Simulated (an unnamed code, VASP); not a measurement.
# SiS2 (SiS2 monolayer (from P2_1/c)): VASP beside the unnamed code, part 2 of 2

Aim: how closely do two programs agree when they are given the same cell, functional and k mesh? The cell is taken from a series of runs on this material, whose earlier steps may have relaxed, scaled, displaced or heated it; both programs get it as it stands.

VASP 6.6.1 and the unnamed code.

So far: Set-up; the unnamed code: single point, PBE; VASP: single point, PBE.

### 3. VASP: single point, PBE (continued)

Level of this step: PBE; plane waves and PAW (Si, S) (VASP).

Numbers of over 12 decimals in the logs are rounded to 6 here.

From OUTCAR (step 3):

```text
ion  position               nearest neighbor table
   1  0.005  0.000  0.481-   7 2.14  10 2.15   5 2.16   8 2.16   4 2.79
   2  0.505  0.229  0.481-   8 2.14   9 2.15   6 2.16   7 2.16   3 2.79
   3  0.658  0.500  0.519-  11 2.14   6 2.15   9 2.16  12 2.16   2 2.79
   4  0.158  0.729  0.519-  12 2.14   5 2.15  10 2.16  11 2.16   1 2.79
   5  0.124  0.762  0.463-   4 2.15   1 2.16
   6  0.624  0.467  0.463-   3 2.15   2 2.16
   7  0.168  0.214  0.460-   1 2.14   2 2.16
   8  0.668  0.015  0.460-   2 2.14   1 2.16
   9  0.539  0.262  0.537-   2 2.15   3 2.16
  10  0.039  0.967  0.537-   1 2.15   4 2.16
  11  0.495  0.714  0.540-   3 2.14   4 2.16
  12  0.995  0.515  0.540-   4 2.14   3 2.16

  LATTYP: Found a simple orthorhombic cell.
 ALAT       =     5.9373737026
 B/A-ratio  =     1.3650877056
 C/A-ratio  =     6.4001361382

 Subroutine GETGRP returns: Found  4 space group operations
 (whereof  1 operations were pure point group operations)

The static configuration has the point symmetry C_1 .
 The point group associated with its full space group is C_2h.

 Found      4 irreducible k-points:

   k-points           NKPTS =      4   k-points in BZ     NKDIM =      4   number of bands    NBANDS=     44

   dimension x,y,z NGX =    40 NGY =   54 NGZ =  250
   dimension x,y,z NGXF=    80 NGYF=  108 NGZF=  500

   ENCUT  =  400.0 eV  29.40 Ry    5.42 a.u.   9.68 13.22 61.97*2*pi/ulx,y,z

   NELECT =      64.0000    total number of electrons

 k-points in reciprocal lattice and weights: Automatic mesh
   0.00000000  0.00000000  0.00000000       0.250
   0.50000000  0.00000000  0.00000000       0.250
   0.00000000  0.50000000  0.00000000       0.250
   0.50000000  0.50000000  0.00000000       0.250

 dipolmoment           0.000000      0.000000     -0.000000 electrons x Angstroem

 average (electrostatic) potential at core
       1 -94.4581       2 -94.4580       3 -94.4581       4 -94.4580       5 -95.4944
       6 -95.4944       7 -95.4949       8 -95.4949       9 -95.4944      10 -95.4944
      11 -95.4949      12 -95.4949

 E-fermi :  -5.1758

 k-point     1 :       0.0000    0.0000    0.0000
  band No.  band energies     occupation
    ...
     28      -5.9009      2.00000
     29      -5.5822      2.00000
     30      -5.5313      2.00000
     31      -5.5131      2.00000
     32      -5.4008      2.00000
     33      -1.7330      0.00000
     34      -1.2365      0.00000
     35      -1.2271      0.00000
     36      -1.0906      0.00000
     37      -0.7231      0.00000
    ...

 k-point     2 :       0.5000    0.0000    0.0000
  band No.  band energies     occupation
    ...
     28      -5.8727      2.00000
     29      -5.4560      2.00000
     30      -5.4560      2.00000
     31      -5.4407      2.00000
     32      -5.4407      2.00000
     33      -1.7523      0.00000
     34      -1.7523      0.00000
     35      -1.2987      0.00000
     36      -1.2987      0.00000
     37      -0.5302      0.00000
    ...

 k-point     3 :       0.0000    0.5000    0.0000
  band No.  band energies     occupation
    ...
     28      -5.8811      2.00000
     29      -5.8312      2.00000
     30      -5.8312      2.00000
     31      -5.4343      2.00000
     32      -5.4343      2.00000
     33      -1.2480      0.00000
     34      -1.2480      0.00000
     35      -0.9269      0.00000
     36      -0.9269      0.00000
     37      -0.2716      0.00000
    ...

  energy-cutoff  :      400.00
  volume of cell :     1828.66
      direct lattice vectors                 reciprocal lattice vectors
     5.937373703  0.000000000  0.000000000     0.168424635  0.000000000  0.000000000
     0.000000000  8.105035845  0.000000000     0.000000000  0.123380084  0.000000000
     0.000000000  0.000000000 38.000000000     0.000000000  0.000000000  0.026315789

 POSITION                                       TOTAL-FORCE (eV/Angst)
 -----------------------------------------------------------------------------------
      0.03103      0.00104     18.26862         0.013990      0.005393      0.016580
      2.99972      1.85551     18.26862         0.013990     -0.005393      0.016580
      3.90652      4.05356     19.73138        -0.013990      0.005393     -0.016580
      0.93783      5.90803     19.73138        -0.013990     -0.005393     -0.016580
      0.73735      6.17903     17.60910        -0.011306      0.002673      0.049697
      3.70603      3.78256     17.60910        -0.011306     -0.002673      0.049697
      0.99969      1.73735     17.46665         0.006916     -0.055563      0.020520
      3.96838      0.11921     17.46665         0.006916      0.055563      0.020520
      3.20020      2.12651     20.39090         0.011306      0.002673     -0.049697
      0.23152      7.83508     20.39090         0.011306     -0.002673     -0.049697
      2.93786      5.78987     20.53335        -0.006916     -0.055563     -0.020520
      5.90654      4.17172     20.53335        -0.006916      0.055563     -0.020520
 -----------------------------------------------------------------------------------
    total drift:                               -0.000002      0.000017     -0.000003

  FREE ENERGIE OF THE ION-ELECTRON SYSTEM (eV)
  ---------------------------------------------------
  free  energy   TOTEN  =       -62.5702176259 eV

  energy  without entropy=      -62.5702176259  energy(sigma->0) =      -62.57021763

 vacuum level on the upper side and lower side of the slab         1.346         1.346

 total charge
# of ion       s       p       d       tot
------------------------------------------
    1        0.706   0.850   0.000   1.555
    2        0.706   0.850   0.000   1.555
    3        0.706   0.850   0.000   1.555
    4        0.706   0.850   0.000   1.555
    5        1.353   2.396   0.000   3.749
    6        1.353   2.396   0.000   3.749
    7        1.347   2.409   0.000   3.756
    8        1.347   2.409   0.000   3.756
    9        1.353   2.396   0.000   3.749
   10        1.353   2.396   0.000   3.749
   11        1.347   2.409   0.000   3.756
   12        1.347   2.409   0.000   3.756
--------------------------------------------------
tot         13.623  22.616   0.000  36.238

[... 1 further part left out ...]
```

The gap is read on the k-mesh alone, so it is an upper bound where the band edges lie off the mesh.

### 4. Side by side

Known differences besides the potentials themselves: fixed occupations in the unnamed code, narrow Gaussian smearing in VASP; the unnamed code cuts the interaction across the vacuum, VASP repeats the sheet with a dipole correction; the cutoff is 420 eV in the unnamed code and 400 eV in VASP; VASP leaves aspherical gradient terms in its spheres out (LASPH is not set), the unnamed code keeps them. Total energies have different zeros and are not compared.

The two programs side by side:

```csv
quantity,unnamed code,VASP,difference
gap on the k mesh (eV),3.501,3.517,-0.016
```

Forces on 7 of the 12 atoms, those with the largest forces and the largest differences (eV/Å; atoms numbered as in POSCAR):

```csv
atom,"unnamed code x, y, z","VASP x, y, z"
S5,"-0.006, -0.020, 0.007","-0.011, 0.003, 0.050"
S6,"-0.006, 0.020, 0.007","-0.011, -0.003, 0.050"
S7,"-0.006, -0.032, -0.003","0.007, -0.056, 0.021"
S8,"-0.006, 0.032, -0.003","0.007, 0.056, 0.021"
S9,"0.006, -0.020, -0.007","0.011, 0.003, -0.050"
S11,"0.006, -0.032, 0.003","-0.007, -0.056, -0.021"
S12,"0.006, 0.032, 0.003","-0.007, 0.056, -0.021"
```

The forces differ by 20 meV/Å r.m.s., which is 74.6 % of the r.m.s. force of 0.03 eV/Å (both taken over all components). A gap on the mesh is an upper bound, since the band edges may lie between its points.

### 5. What the set-up changes

Further runs change the set-up of one program: the unnamed code's method, potentials or start, or VASP's data sets, cutoff or form of LDA. The table gives the unnamed code less VASP for each quantity, since a change that brings one quantity closer may part another.

```csv
run,r.m.s. force difference (meV/Å),gap on the k mesh (eV)
as above,20,-0.016
VASP with the data sets Si_GW and S_GW and a cutoff of 520 eV,4,7.4e-4
VASP with the data sets Si and S_h and a cutoff of 650 eV,9.5,-0.0069
```

### 6. Results

```
r.m.s. force difference (single point, PBE) : 20 meV/Å
```

In words: The r.m.s. force difference is 20 meV/Å (single point, PBE), beyond the 12 meV/Å picked in this series as the mark of a large difference. Single point, PBE, VASP with the data sets Si_GW and S_GW and a cutoff of 520 eV: r.m.s. force difference goes from 20 to 4 meV/Å; the difference in gap on the k mesh goes from -0.016 to 7.4e-4 eV. Single point, PBE, VASP with the data sets Si and S_h and a cutoff of 650 eV: r.m.s. force difference goes from 20 to 9.5 meV/Å; the difference in gap on the k mesh goes from -0.016 to -0.0069 eV. Such differences can come from data sets, numerical settings and the points named under the comparisons, not from the functional's error against experiment.

[Lines on the potential files, build, host, timing and source positions are cut from VASP's logs without a mark.]

[Logs are printed without paths, hosts, clocks, repeated set-up lines and the standing remarks that a program may print on its own settings, such as how far it seeks lower states.]

[Hosts, paths, dates, database ids (printed as entryN), source tags and the programs' standing remarks are cut or masked in the printed files.]
